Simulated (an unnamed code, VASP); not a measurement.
## Cross-check of ScCl3 between VASP and the unnamed code

Wanted: the spread between two codes on one cell, functional and k mesh. The cell is taken from a series of runs on this material, whose earlier steps may have relaxed, scaled, displaced or heated it; both programs get it as it stands.

Calculated with the unnamed code; plane waves, with VASP 6.6.1 beside it; PBE.

### Step 1. Starting point

Symmetry: R-3, No. 148, trigonal system. Conventional cell: a = 6.384 Å, b = 6.384 Å, c = 17.780 Å, α = 90.00°, β = 90.00°, γ = 120.00°. Sc has 6 Cl at 2.58 Å nearest. Nearest to Cl lie 2 Sc at 2.58 Å. Farther neighbours and most contacts between anions are not listed.

As a file:

```cif
data_structure
_symmetry_space_group_name_H-M 'R-3:H'
_symmetry_Int_Tables_number 148
_cell_length_a 6.3840
_cell_length_b 6.3840
_cell_length_c 17.7800
_cell_angle_alpha 90.000
_cell_angle_beta 90.000
_cell_angle_gamma 120.000
_cell_volume 627.55
loop_
_atom_site_label
_atom_site_type_symbol
_atom_site_symmetry_multiplicity
_atom_site_Wyckoff_symbol
_atom_site_fract_x
_atom_site_fract_y
_atom_site_fract_z
_atom_site_occupancy
Sc1 Sc 6 c 0.66667 0.33333 0.00003 1
Cl1 Cl 18 f 0.33337 0.33333 0.25133 1
```

### Step 2. VASP: relaxation of cell and atoms, PBE

The relaxed volume is the usual yardstick between codes: in a stiff, nearly cubic crystal its relative difference is about their pressure difference at one cell divided by the bulk modulus.

Lines of VASP's logs that name or quote its potential files are left out.

Contents of INCAR:

```
ALGO     = Normal         # electronic algorithm
EDIFF    = 1E-6           # SCF threshold, eV
EDIFFG   = -0.015         # ionic threshold
ENCUT    = 600            # plane-wave cutoff, eV
GGA      = PE             # functional
IBRION   = 2              # ionic algorithm
ISIF     = 3              # what is computed and relaxed
ISMEAR   = 0              # smearing method
LASPH    = True           # aspherical terms in the spheres
LCHARG   = False          # write CHGCAR
LREAL    = False          # projectors in reciprocal space
LWAVE    = False          # write WAVECAR
NELM     = 60             # most SCF steps
NSW      = 100            # ionic steps
PREC     = Accurate       # precision mode
SIGMA    = 0.01           # smearing width, eV
```

Contents of POSCAR:

```
ScCl3
1.0
    3.1920000000      1.8429020593      5.9266666667
   -3.1920000000      1.8429020593      5.9266666667
    0.0000000000     -3.6858041185      5.9266666667
Sc Cl
2 6
Direct
    0.3333000000      0.3333000000      0.3333000000
    0.6667000000      0.6667000000      0.6667000000
    0.7487000000      0.4153000000      0.0820000000
    0.0820000000      0.7487000000      0.4153000000
    0.4153000000      0.0820000000      0.7487000000
    0.2513000000      0.5847000000      0.9180000000
    0.9180000000      0.2513000000      0.5847000000
    0.5847000000      0.9180000000      0.2513000000
```

Contents of KPOINTS:

```
k-points
0
Gamma
  3 3 3
```

PAW data sets: Sc_sv and Cl (PBE family, release 64).

Started as:

```
> mpirun -np 1 vasp_std > vasp.out
```

Numbers of over 12 decimals in the logs are rounded to 6 here.

The program printed:

```text
[banner, memory and clock lines left out]
POSCAR found type information on POSCAR ScCl
 POSCAR found :  2 types and       8 ions
 LDA part: xc-table for (Slater+PW92), standard interpolation
 POSCAR, INCAR and KPOINTS ok, starting setup
 FFT: planning ... GRIDC
 FFT: planning ... GRID_SOFT
 FFT: planning ... GRID
 WAVECAR not read
 entering main loop
N       E                     dE             d eps       ncg     rms          rms(c)
DAV:   1     0.103346857855E+04    0.10335E+04   -0.29885E+04   456   0.174E+03
DAV:   2     0.166818727810E+03   -0.86665E+03   -0.85271E+03   488   0.518E+02
DAV:   3    -0.292689494765E+02   -0.19609E+03   -0.18881E+03   760   0.220E+02
DAV:   4    -0.452815293327E+02   -0.16013E+02   -0.15899E+02   720   0.648E+01
DAV:   5    -0.455706306433E+02   -0.28910E+00   -0.28788E+00   672   0.117E+01    0.125E+01
DAV:   6    -0.402499634503E+02    0.53207E+01   -0.14857E+01   736   0.290E+01    0.722E+00
DAV:   7    -0.400513614636E+02    0.19860E+00   -0.16739E+00   768   0.881E+00    0.357E+00
DAV:   8    -0.400680070305E+02   -0.16646E-01   -0.71327E-01   696   0.586E+00    0.121E+00
DAV:   9    -0.400241762772E+02    0.43831E-01   -0.31103E-01   704   0.422E+00    0.807E-01
DAV:  10    -0.400246540918E+02   -0.47781E-03   -0.79835E-03   680   0.743E-01    0.510E-01
DAV:  11    -0.400253622440E+02   -0.70815E-03   -0.46424E-03   784   0.442E-01    0.175E-01
DAV:  12    -0.400254372842E+02   -0.75040E-04   -0.45244E-04   576   0.103E-01    0.867E-02
DAV:  13    -0.400252892127E+02    0.14807E-03   -0.71256E-04   704   0.214E-01    0.169E-02
DAV:  14    -0.400252953686E+02   -0.61559E-05   -0.52449E-05   744   0.385E-02    0.144E-02
DAV:  15    -0.400252927266E+02    0.26420E-05   -0.19354E-05   688   0.329E-02    0.803E-03
DAV:  16    -0.400252929479E+02   -0.22132E-06   -0.69892E-07   336   0.730E-03
   1 F= -.40025293E+02 E0= -.40025293E+02  d E =-.400253E+02
[... from here on, the cycles between the ionic steps are left out ...]
   2 F= -.40230129E+02 E0= -.40230129E+02  d E =-.204836E+00
   3 F= -.40242616E+02 E0= -.40242616E+02  d E =-.217323E+00
   4 F= -.40296154E+02 E0= -.40296154E+02  d E =-.535375E-01
  12 F= -.40530537E+02 E0= -.40530537E+02  d E =-.441635E-03
  13 F= -.40530541E+02 E0= -.40530541E+02  d E =-.444889E-03
  14 F= -.40531453E+02 E0= -.40531453E+02  d E =-.912594E-03
  15 F= -.40533222E+02 E0= -.40533222E+02  d E =-.268171E-02
  16 F= -.40532496E+02 E0= -.40532496E+02  d E =-.195580E-02
  17 F= -.40533572E+02 E0= -.40533572E+02  d E =-.303135E-02
  18 F= -.40533790E+02 E0= -.40533790E+02  d E =-.218308E-03
  19 F= -.40534375E+02 E0= -.40534375E+02  d E =-.802542E-03
  20 F= -.40535228E+02 E0= -.40535228E+02  d E =-.165607E-02
  21 F= -.40535859E+02 E0= -.40535859E+02  d E =-.228721E-02
  22 F= -.40535929E+02 E0= -.40535929E+02  d E =-.701773E-04
       N       E                     dE             d eps       ncg     rms          rms(c)
DAV:   1    -0.405353541700E+02    0.57593E-03   -0.14577E-01   548   0.249E+00    0.231E-01
DAV:   2    -0.405363408222E+02   -0.98665E-03   -0.16659E-02   620   0.794E-01    0.988E-02
DAV:   3    -0.405361462146E+02    0.19461E-03   -0.32529E-04   690   0.145E-01    0.731E-02
DAV:   4    -0.405360602540E+02    0.85961E-04   -0.43820E-04   704   0.106E-01    0.333E-02
DAV:   5    -0.405360603714E+02   -0.11735E-06   -0.32767E-05   480   0.350E-02    0.119E-02
DAV:   6    -0.405360576231E+02    0.27482E-05   -0.91439E-06   584   0.237E-02    0.843E-03
DAV:   7    -0.405360555650E+02    0.20581E-05   -0.13487E-06   240   0.141E-02    0.179E-03
DAV:   8    -0.405360554918E+02    0.73239E-07   -0.48371E-07   228   0.997E-03
  23 F= -.40536055E+02 E0= -.40536055E+02  d E =-.196298E-03
[... lines that VASP prints between these steps are left out, but for these:]
 ZBRENT: can't locate minimum, use default step
 ZBRENT: increasing intervall
 ZBRENT: interpolating
 ZBRENT: accuracy reached
 ZBRENT: can't locate minimum, use default step
 ZBRENT: increasing intervall
 ZBRENT: bracketing found
 ZBRENT: interpolating
 ZBRENT: can't locate minimum, use default step
 ZBRENT: increasing intervall
 ZBRENT: increasing intervall
 ZBRENT: can't locate minimum, use default step
 reached required accuracy - stopping structural energy minimisation
```

OUTCAR, selected parts (step 2):

```text
 ion  position               nearest neighbor table
   1  0.333  0.333  0.333-   8 2.58   6 2.58   7 2.58   4 2.58   5 2.58   3 2.58
   2  0.667  0.667  0.667-   5 2.58   3 2.58   4 2.58   7 2.58   8 2.58   6 2.58
   3  0.749  0.415  0.082-   2 2.58   1 2.58
   4  0.082  0.749  0.415-   2 2.58   1 2.58
   5  0.415  0.082  0.749-   2 2.58   1 2.58
   6  0.251  0.585  0.918-   1 2.58   2 2.58
   7  0.918  0.251  0.585-   1 2.58   2 2.58
   8  0.585  0.918  0.251-   1 2.58   2 2.58

----------------------------------------------------------------------------------------

  volume of cell :     209.1832

  direct lattice vectors                    reciprocal lattice vectors
     3.192000000  1.842902059  5.926666667     0.156641604  0.090437072  0.056242970
    -3.192000000  1.842902059  5.926666667    -0.156641604  0.090437072  0.056242970
     0.000000000 -3.685804119  5.926666667     0.000000000 -0.180874144  0.056242970

 Following reciprocal coordinates:
            Coordinates               Weight
  0.000000  0.000000  0.000000      1.000000
  0.333333 -0.000000 -0.000000      6.000000
  0.333333  0.333333 -0.000000      6.000000
 -0.333333  0.333333  0.000000      6.000000
  0.333333  0.333333  0.333333      2.000000
 -0.333333  0.333333  0.333333      6.000000
   k-points           NKPTS =      6   k-points in BZ     NKDIM =      6   number of bands    NBANDS=     38
   number of dos      NEDOS =    301   number of ions     NIONS =      8
   total plane-waves  NPLWV = 175616
[...]
25      -2.5474      2.00000
     26      -2.5207      2.00000
     27      -2.0341      2.00000
     28      -1.7912      2.00000
     29      -1.7912      2.00000
     30      -1.7603      2.00000
     31      -1.6727      2.00000
     32      -1.6727      2.00000
     33       2.5147      0.00000
     34       2.5566      0.00000
     35       2.5566      0.00000
     36       2.5715      0.00000
     37       2.7261      0.00000
     38       2.7261      0.00000

 k-point     2 :       0.3333   -0.0000   -0.0000
  band No.  band energies     occupation
      1     -49.7129      2.00000
      2     -49.7095      2.00000
      3     -28.3448      2.00000
      4     -28.3322      2.00000
      5     -28.3198      2.00000
      6     -28.3063      2.00000
      7     -28.2967      2.00000
      8     -28.2838      2.00000
      9     -14.7689      2.00000
     10     -14.4197      2.00000
     11     -14.3238      2.00000
     12     -14.2822      2.00000
     13     -14.2742      2.00000
     14     -14.2531      2.00000
     15      -4.2490      2.00000
     16      -3.9512      2.00000
     17      -3.6474      2.00000
     18      -3.6006      2.00000
     19      -3.5209      2.00000
     20      -3.3641      2.00000
     21      -3.3339      2.00000
     22      -3.0936      2.00000
     23      -3.0063      2.00000
     24      -2.6715      2.00000
     25      -2.3916      2.00000
     26      -2.2827      2.00000
     27      -2.1823      2.00000
     28      -2.1215      2.00000
     29      -1.9639      2.00000
     30      -1.8732      2.00000
     31      -1.7026      2.00000
     32      -1.6771      2.00000
     33       2.3133      0.00000
     34       2.3516      0.00000
     35       2.5982      0.00000
     36       2.6912      0.00000
     37       2.8388      0.00000
     38       2.8684      0.00000

 k-point     3 :       0.3333    0.3333   -0.0000
  band No.  band energies     occupation
      1     -49.7129      2.00000
      2     -49.7095      2.00000
      3     -28.3448      2.00000
      4     -28.3322      2.00000
      5     -28.3198      2.00000
      6     -28.3063      2.00000
      7     -28.2967      2.00000
      8     -28.2838      2.00000
      9     -14.7604      2.00000
     10     -14.4127      2.00000
     11     -14.3331      2.00000
     12     -14.2895      2.00000
     13     -14.2685      2.00000
     14     -14.2595      2.00000
     15      -4.2395      2.00000
     16      -3.9170      2.00000
     17      -3.6592      2.00000
     18      -3.5678      2.00000
     19      -3.5341      2.00000
     20      -3.3753      2.00000
     21      -3.3072      2.00000
     22      -3.0888      2.00000
     23      -2.9836      2.00000
     24      -2.6229      2.00000
     25      -2.3887      2.00000
     26      -2.3584      2.00000
     27      -2.1986      2.00000
     28      -2.1164      2.00000
     29      -2.0251      2.00000
     30      -1.8866      2.00000
     31      -1.7297      2.00000
     32      -1.6892      2.00000
     33       2.3277      0.00000
     34       2.3717      0.00000
     35       2.5952      0.00000
     36       2.6612      0.00000
     37       2.8442      0.00000
     38       2.8826      0.00000

 k-point     4 :      -0.3333    0.3333    0.0000
  band No.  band energies     occupation
      1     -49.7112      2.00000
      2     -49.7112      2.00000
      3     -28.3478      2.00000
      4     -28.3172      2.00000
      5     -28.3172      2.00000
      6     -28.3103      2.00000
      7     -28.3103      2.00000
      8     -28.2809      2.00000
      9     -14.5898      2.00000
     10     -14.5781      2.00000
     11     -14.3334      2.00000
     12     -14.2867      2.00000
     13     -14.2780      2.00000
     14     -14.2673      2.00000
     15      -3.9920      2.00000
     16      -3.9613      2.00000
     17      -3.6892      2.00000
     18      -3.6200      2.00000
     19      -3.5387      2.00000
     20      -3.3921      2.00000
     21      -3.2799      2.00000
     22      -3.2134      2.00000
     23      -3.1106      2.00000
     24      -2.5327      2.00000
     25      -2.3651      2.00000
     26      -2.2448      2.00000
     27      -2.1541      2.00000
     28      -2.0501      2.00000
     29      -2.0389      2.00000
     30      -1.9322      2.00000
     31      -1.7957      2.00000
     32      -1.7610      2.00000
     33       2.2730      0.00000
     34       2.2940      0.00000
     35       2.6177      0.00000
     36       2.6188      0.00000
     37       2.8965      0.00000
     38       2.9113      0.00000

------------------------ aborting loop because EDIFF is reached ----------------------------------------

  FORCE on cell =-STRESS in cart. coord.  units (eV):
  Direction    XX          YY          ZZ          XY          YZ          ZX
  --------------------------------------------------------------------------------------
  augment   -59.59869   -59.59869   -59.78344     0.00001     0.00000     0.00000
  -------------------------------------------------------------------------------------
  Total        0.0165313      0.0165313     -0.0403933     -0.0000000     -0.0000000     -0.0000000
  in kB        0.1090404      0.1090404     -0.2664342     -0.0000000     -0.0000000     -0.0000000
  external PRESSURE =      -0.0161178 kB  Pullay stress =       0.0000000 kB

 VOLUME and BASIS-vectors are now :
 -----------------------------------------------------------------------------
  energy-cutoff  :      600.00
  volume of cell :      242.90
      direct lattice vectors                 reciprocal lattice vectors
     3.245564549  1.873827577  6.656702952     0.154056403  0.088944506  0.050074840
    -3.245564558  1.873827561  6.656702952    -0.154056403  0.088944505  0.050074840
     0.000000009 -3.747655137  6.656702952     0.000000000 -0.177889011  0.050074840

 POSITION                                       TOTAL-FORCE (eV/Angst)
 -----------------------------------------------------------------------------------
      0.00000      0.00000      6.65713        -0.000000     -0.000000     -0.007266
      0.00000      0.00000     13.31298         0.000000      0.000000      0.007266
      0.85303      1.87284      8.08811         0.003899      0.005973     -0.000853
     -2.04844     -0.19767      8.08811        -0.007123      0.000390     -0.000853
      1.19541     -1.67517      8.08811         0.003224     -0.006363     -0.000853
     -0.85303     -1.87284     11.88200        -0.003899     -0.005973      0.000853
      2.04844      0.19767     11.88200         0.007123     -0.000390      0.000853
     -1.19541      1.67517     11.88200        -0.003224      0.006363      0.000853
 -----------------------------------------------------------------------------------
    total drift:                                0.000000      0.000000     -0.000000

  FREE ENERGIE OF THE ION-ELECTRON SYSTEM (eV)
  ---------------------------------------------------
  free  energy   TOTEN  =       -40.5360554918 eV

  energy  without entropy=      -40.5360554918  energy(sigma->0) =      -40.53605549

 reached required accuracy - stopping structural energy minimisation

[... 2 further parts left out ...]
```

[end of part 1 of 2]

[Lines on the potential files, build, host, timing and source positions are cut from VASP's logs without a mark.]

[Logs are printed without paths, hosts, clocks, repeated set-up lines and the standing remarks that a program may print on its own settings, such as how far it seeks lower states.]

[Hosts, paths, dates, database ids (printed as entryN), source tags and the programs' standing remarks are cut or masked in the printed files.]

[VASP runs that did not converge can be left out without a line of their own.]
